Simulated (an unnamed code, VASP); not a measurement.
# CoPS3 in two plane-wave programs

Aim: how closely do two programs agree when they are given the same cell, functional and k mesh?

Method: plane waves, with VASP 6.6.1 beside it; single point at PBE, DFT+U, in the unnamed code.

### 1. Set-up

It takes space group C2/m (No. 12, monoclinic). The conventional cell has a = 5.770 Å, b = 9.993 Å, c = 6.860 Å, α = 90.00°, β = 106.34°, γ = 90.00°. Nearest to Co lie 6 S at 2.35 to 2.36 Å. Nearest to P lie 3 S at 2.07 to 2.08 Å and 1 P at 2.16 Å. S has 1 P at 2.07 Å and 2 Co at 2.35 Å nearest. S has 1 P at 2.08 Å and 2 Co at 2.36 Å nearest. Farther neighbours and most contacts between anions are not listed.

Coordinates:

```cif
data_structure
_symmetry_space_group_name_H-M 'P 1'
_symmetry_Int_Tables_number 1
_cell_length_a 5.7696
_cell_length_b 5.7696
_cell_length_c 6.8596
_cell_angle_alpha 98.086
_cell_angle_beta 98.086
_cell_angle_gamma 119.991
_cell_volume 189.79
loop_
_atom_site_label
_atom_site_type_symbol
_atom_site_fract_x
_atom_site_fract_y
_atom_site_fract_z
_atom_site_occupancy
Co1 Co 0.33328 0.66672 0.50000 1
Co2 Co 0.66672 0.33328 0.50000 1
P3 P 0.05566 0.05566 0.66432 1
P4 P 0.94434 0.94434 0.33568 1
S5 S 0.07270 0.42739 0.71739 1
S6 S 0.57261 0.92730 0.28261 1
S7 S 0.28110 0.28110 0.28185 1
S8 S 0.71890 0.71890 0.71815 1
S9 S 0.42739 0.07270 0.71739 1
S10 S 0.92730 0.57261 0.28261 1
```

### 2. VASP: single point, PBE, DFT+U

With cell and atoms fixed, the geometry can't cause a difference; cores, projectors, grids and the points listed under the comparison can.

Lines of VASP's logs that name or quote its potential files are left out.

File INCAR:

```
SYSTEM = CoPS3
PREC = Normal
ENCUT = 350
EDIFF = 1E-06
NELM = 150
ISMEAR = -1
SIGMA = 0.02
LREAL = .FALSE.
ALGO = Normal
GGA = PE
NBANDS = 42
ISPIN = 2
MAGMOM = 3 3 0 0 0 0 0 0 0 0
LDAU = .TRUE.
LDAUTYPE = 2
LDAUL = 2 -1 -1
LDAUU = 3.5 0 0
LDAUJ = 0 0 0
LDAUPRINT = 1
LASPH = .TRUE.
LMAXMIX = 4
LORBIT = 11
LWAVE = .FALSE.
LCHARG = .TRUE.
KPAR = 4
AMIX = 0.2
BMIX = 1E-04
AMIX_MAG = 0.8
BMIX_MAG = 1E-04
```

File POSCAR:

```
CoPS3
1.0
    2.8852120000     -4.9964340000      0.0000000000
    2.8852120000      4.9964340000      0.0000000000
   -1.9294690000      0.0000000000      6.5826710000
Co P S
2 2 6
Direct
    0.3332840000      0.6667160000      0.5000000000
    0.6667160000      0.3332840000      0.5000000000
    0.0556550000      0.0556550000      0.6643210000
    0.9443450000      0.9443450000      0.3356790000
    0.0727000000      0.4273870000      0.7173930000
    0.5726130000      0.9273000000      0.2826070000
    0.2811000000      0.2811000000      0.2818470000
    0.7189000000      0.7189000000      0.7181530000
    0.4273870000      0.0727000000      0.7173930000
    0.9273000000      0.5726130000      0.2826070000
```

File KPOINTS:

```
Automatic mesh
0
Gamma
6 6 6
0 0 0
```

Potentials, in the order of the species: Co, P and S (PBE family, release 64).

Launch:

```bash
mpirun -np 4 vasp_std
```

Numbers of over 12 decimals in the logs are rounded to 6 here.

What it wrote:

```text
[banner, memory and clock lines left out]
running    4 mpi-ranks, on    1 nodes
 distrk:  each k-point on    1 cores,    4 groups
 distr:  one band on    1 cores,    1 groups

 POSCAR found type information on POSCAR CoP S
 POSCAR found :  3 types and      10 ions
 LDA part: xc-table for (Slater+PW92), standard interpolation
 POSCAR, INCAR and KPOINTS ok, starting setup
 FFT: planning ... GRIDC
 FFT: planning ... GRID_SOFT
 FFT: planning ... GRID
 WAVECAR not read
 entering main loop
       N       E                     dE             d eps       ncg     rms          rms(c)
DAV:   1     0.420884999581E+03    0.42088E+03   -0.21586E+04 11424   0.104E+03
DAV:   2     0.305130802950E+01   -0.41783E+03   -0.39657E+03 12326   0.274E+02
DAV:   3    -0.471502905776E+02   -0.50202E+02   -0.48749E+02 14766   0.107E+02
DAV:   4    -0.491508710309E+02   -0.20006E+01   -0.19634E+01 14448   0.233E+01
DAV:   5    -0.492299718284E+02   -0.79101E-01   -0.78762E-01 15892   0.453E+00    0.347E+01
DAV:   6    -0.484670213116E+02    0.76295E+00   -0.49091E+01 15810   0.794E+01    0.332E+01
DAV:   7    -0.460890105813E+02    0.23780E+01   -0.83824E+00 15396   0.551E+01    0.202E+01
DAV:   8    -0.470748400615E+02   -0.98583E+00   -0.62686E+00 16708   0.170E+01    0.132E+01
DAV:   9    -0.472033442015E+02   -0.12850E+00   -0.17508E+00 16606   0.171E+01    0.670E+00
DAV:  10    -0.473048162539E+02   -0.10147E+00   -0.62935E-01 16996   0.100E+01    0.321E+00
DAV:  11    -0.474427531876E+02   -0.13794E+00   -0.28832E-01 16802   0.526E+00    0.149E+00
DAV:  12    -0.474946502547E+02   -0.51897E-01   -0.73703E-02 14854   0.204E+00    0.844E-01
DAV:  13    -0.475134008932E+02   -0.18751E-01   -0.91509E-03 16238   0.826E-01    0.635E-01
DAV:  14    -0.475272992383E+02   -0.13898E-01   -0.50065E-03 17654   0.826E-01    0.353E-01
DAV:  15    -0.475319394217E+02   -0.46402E-02   -0.41550E-03 16786   0.598E-01    0.161E-01
DAV:  16    -0.475322741919E+02   -0.33477E-03   -0.11318E-03 13232   0.422E-01    0.761E-02
DAV:  17    -0.475324032879E+02   -0.12910E-03   -0.25798E-04 15034   0.126E-01    0.569E-02
DAV:  18    -0.475324332028E+02   -0.29915E-04   -0.57918E-05 15912   0.674E-02    0.319E-02
DAV:  19    -0.475324477310E+02   -0.14528E-04   -0.41267E-05 15932   0.732E-02    0.169E-02
DAV:  20    -0.475324512624E+02   -0.35314E-05   -0.98212E-06 14402   0.276E-02    0.737E-03
DAV:  21    -0.475324524799E+02   -0.12175E-05   -0.21218E-06  6442   0.123E-02    0.482E-03
DAV:  22    -0.475324533504E+02   -0.87042E-06   -0.18451E-06  6786   0.984E-03
   1 F= -.47532453E+02 E0= -.47532453E+02  d E =-.572968E-10  mag=     5.9999
```

OUTCAR, selected parts (step 2):

```text
ion  position               nearest neighbor table
   1  0.333  0.667  0.500-   9 2.35  10 2.35   5 2.35   6 2.35   7 2.36   8 2.36
   2  0.667  0.333  0.500-   5 2.35   6 2.35   9 2.35  10 2.35   7 2.36   8 2.36
   3  0.056  0.056  0.664-   5 2.07   9 2.07   8 2.08   4 2.16
   4  0.944  0.944  0.336-   6 2.07  10 2.07   7 2.08   3 2.16
   5  0.073  0.427  0.717-   3 2.07   2 2.35   1 2.35
   6  0.573  0.927  0.283-   4 2.07   2 2.35   1 2.35
   7  0.281  0.281  0.282-   4 2.08   2 2.36   1 2.36
   8  0.719  0.719  0.718-   3 2.08   2 2.36   1 2.36
   9  0.427  0.073  0.717-   3 2.07   1 2.35   2 2.35
  10  0.927  0.573  0.283-   4 2.07   1 2.35   2 2.35

  LATTYP: Found a base centered monoclinic cell.
 ALAT       =     5.7704240000
 B/A-ratio  =     1.7317389502
 C/A-ratio  =     1.1887552063
 COS(beta)  =    -0.2812792192

 Subroutine GETGRP returns: Found  4 space group operations
 (whereof  4 operations were pure point group operations)

The static configuration has the point symmetry C_2h.

 Found     68 irreducible k-points:

   k-points           NKPTS =     68   k-points in BZ     NKDIM =     68   number of bands    NBANDS=     42

   dimension x,y,z NGX =    28 NGY =   28 NGZ =   32
   dimension x,y,z NGXF=    56 NGYF=   56 NGZF=   64

   ENCUT  =  350.0 eV  25.72 Ry    5.07 a.u.   8.80  8.80 10.46*2*pi/ulx,y,z

   NELECT =      64.0000    total number of electrons

 k-points in reciprocal lattice and weights: Automatic mesh
   0.00000000  0.00000000  0.00000000       0.005
   0.16666667  0.00000000  0.00000000       0.019
   0.33333333  0.00000000  0.00000000       0.019
   0.50000000  0.00000000  0.00000000       0.009
   0.16666667  0.16666667  0.00000000       0.009
   0.33333333  0.16666667  0.00000000       0.019
   0.50000000  0.16666667 -0.00000000       0.019
  -0.33333333  0.16666667 -0.00000000       0.019
  -0.16666667  0.16666667  0.00000000       0.009
[...]
-0.33333333  0.33333333  0.50000000       0.009
   0.50000000  0.50000000  0.50000000       0.005

atom =   1  type =  1  l = 2

 onsite density matrix

spin component  1

  0.9545  0.0258  0.0000 -0.0000 -0.0000
[...]
o =  0.9376  v = -0.8368  0.5475  0.0000 -0.0000 -0.0000  0.0000  0.0000  0.0000  0.0000  0.0000      0.0000  0.0000  0.0000  0.0000  0.0000  0.0000  0.0000  0.0000  0.0000  0.0000
  o =  0.9377  v =  0.0000  0.0000  0.0105  0.5500  0.8351  0.0000  0.0000  0.0000  0.0000  0.0000      0.0000  0.0000  0.0000  0.0000  0.0000  0.0000  0.0000  0.0000  0.0000  0.0000
  o =  0.9582  v =  0.0000  0.0000 -0.9999  0.0063  0.0084  0.0000  0.0000  0.0000  0.0000  0.0000      0.0000  0.0000  0.0000  0.0000  0.0000  0.0000  0.0000  0.0000  0.0000  0.0000
  o =  0.9940  v = -0.5475 -0.8368 -0.0000  0.0000  0.0000  0.0000  0.0000  0.0000  0.0000  0.0000      0.0000  0.0000  0.0000  0.0000  0.0000  0.0000  0.0000  0.0000  0.0000  0.0000
  o =  0.9940  v =  0.0000 -0.0000  0.0006  0.8352 -0.5500  0.0000  0.0000  0.0000  0.0000  0.0000      0.0000  0.0000  0.0000  0.0000  0.0000  0.0000  0.0000  0.0000  0.0000  0.0000

 average (electrostatic) potential at core
       1 -83.8315       2 -83.8315       3 -85.2432       4 -85.2432       5 -86.5549
       6 -86.5549       7 -86.5734       8 -86.5734       9 -86.5549      10 -86.5549

 E-fermi :   5.7574

 spin component 1
 k-point     1 :       0.0000    0.0000    0.0000
  band No.  band energies     occupation
    ...
     31       3.7211      1.00000
     32       4.1634      1.00000
     33       4.2405      1.00000
     34       5.0074      1.00000
     35       5.0278      1.00000
     36       6.9108      0.00000
     37       7.4007      0.00000
     38       8.3903      0.00000
     39       8.4774      0.00000
     40       8.8175      0.00000
    ...

 k-point     2 :       0.1667    0.0000    0.0000
  band No.  band energies     occupation
    ...
     31       3.4882      1.00000
     32       4.2928      1.00000
     33       4.3780      1.00000
     34       4.5194      1.00000
     35       4.9032      1.00000
     36       7.2341      0.00000
     37       7.6490      0.00000
     38       8.5288      0.00000
     39       8.5614      0.00000
     40       8.7261      0.00000
    ...

 k-point     3 :       0.3333    0.0000    0.0000
  band No.  band energies     occupation
    ...
     31       3.4128      1.00000
     32       4.1427      1.00000
     33       4.2762      1.00000
     34       4.6343      1.00000
     35       4.8265      1.00000
     36       7.3566      0.00000
     37       7.4835      0.00000
     38       8.4115      0.00000
     39       8.6296      0.00000
     40       8.8947      0.00000
    ...

 k-point     4 :       0.5000    0.0000    0.0000
  band No.  band energies     occupation
    ...
     31       3.5782      1.00000
     32       3.9624      1.00000
     33       4.1444      1.00000
     34       4.7643      1.00000
     35       4.9839      1.00000
     36       7.1131      0.00000
     37       7.3097      0.00000
     38       8.2558      0.00000
     39       8.6315      0.00000
     40       8.6366      0.00000
    ...

 k-point     5 :       0.1667    0.1667    0.0000
  band No.  band energies     occupation
    ...
     31       3.3642      1.00000
     32       3.8527      1.00000
     33       4.5292      1.00000
     34       4.5392      1.00000
     35       4.8469      1.00000
     36       7.2654      0.00000
     37       7.4302      0.00000
     38       8.5895      0.00000
     39       8.6776      0.00000
     40       8.7379      0.00000
    ...

 k-point     6 :       0.3333    0.1667    0.0000
  band No.  band energies     occupation
    ...
     31       3.4677      1.00000
     32       4.0472      1.00000
     33       4.2820      1.00000
     34       4.6577      1.00000
     35       5.0164      1.00000
     36       6.9590      0.00000
     37       7.1725      0.00000
     38       8.1652      0.00000
     39       8.5264      0.00000
     40       8.6618      0.00000
    ...

  Total        7.3016658      7.2873785     10.2549700      0.0000000      0.0000000      0.0060669
  in kB       61.6399823     61.5193696     86.5715010      0.0000000      0.0000000      0.0512159
  external PRESSURE =      69.9102843 kB  Pullay stress =       0.0000000 kB

  energy-cutoff  :      350.00
  volume of cell :      189.79
      direct lattice vectors                 reciprocal lattice vectors
     2.885212000 -4.996434000  0.000000000     0.173297491 -0.100071371  0.050795815
     2.885212000  4.996434000  0.000000000     0.173297491  0.100071371  0.050795815
    -1.929469000  0.000000000  6.582671000     0.000000000  0.000000000  0.151914018

 POSITION                                       TOTAL-FORCE (eV/Angst)
 -----------------------------------------------------------------------------------
      1.92048      1.66597      3.29134         0.000000     -0.008795      0.000000
      1.92048     -1.66597      3.29134         0.000000      0.008795      0.000000
     -0.96063      0.00000      4.37301        -0.008166      0.000000      0.009028
      4.80159      0.00000      2.20966         0.008166      0.000000     -0.009028
      0.05867      1.77217      4.72236        -0.471389     -0.843536      1.160746
      3.78229      1.77217      1.86031         0.471389     -0.843536     -1.160746
      1.07825      0.00000      1.85531        -0.967630      0.000000     -1.140359
      2.76270      0.00000      4.72736         0.967630      0.000000      1.140359
      0.05867     -1.77217      4.72236        -0.471389      0.843536      1.160746
      3.78229     -1.77217      1.86031         0.471389      0.843536     -1.160746
 -----------------------------------------------------------------------------------
    total drift:                               -0.000000     -0.000000      0.000000

  FREE ENERGIE OF THE ION-ELECTRON SYSTEM (eV)
  ---------------------------------------------------
  free  energy   TOTEN  =       -47.5324533504 eV

  energy  without entropy=      -47.5324533503  energy(sigma->0) =      -47.53245335

 total charge
# of ion       s       p       d       tot
------------------------------------------
    1        0.382   0.488   7.211   8.081
    2        0.382   0.488   7.211   8.081
    3        1.001   1.418   0.000   2.419
    4        1.001   1.418   0.000   2.419
    5        1.360   2.371   0.000   3.732
    6        1.360   2.371   0.000   3.732
    7        1.360   2.372   0.000   3.731
    8        1.360   2.372   0.000   3.731
    9        1.360   2.371   0.000   3.732
   10        1.360   2.371   0.000   3.732
--------------------------------------------------
tot         10.927  18.040  14.423  43.390

 magnetization (x)
# of ion       s       p       d       tot
------------------------------------------
    1        0.014   0.013   2.403   2.431
    2        0.014   0.013   2.403   2.431
    3        0.002   0.016   0.000   0.017
    4        0.002   0.016   0.000   0.017
    5        0.013   0.084   0.000   0.096
    6        0.013   0.084   0.000   0.096
    7        0.013   0.083   0.000   0.096
    8        0.013   0.083   0.000   0.096
    9        0.013   0.084   0.000   0.096
   10        0.013   0.084   0.000   0.096
--------------------------------------------------
tot          0.107   0.560   4.807   5.474

[... 6 further parts left out ...]
```

The gap is read on the k-mesh alone, so it is an upper bound where the band edges lie off the mesh.

(Continued in part 2 of 2.)

[Lines on the potential files, build, host, timing and source positions are cut from VASP's logs without a mark.]

[Logs are printed without paths, hosts, clocks, repeated set-up lines and the standing remarks that a program may print on its own settings, such as how far it seeks lower states.]

[Hosts, paths, dates, database ids (printed as entryN), source tags and the programs' standing remarks are cut or masked in the printed files.]
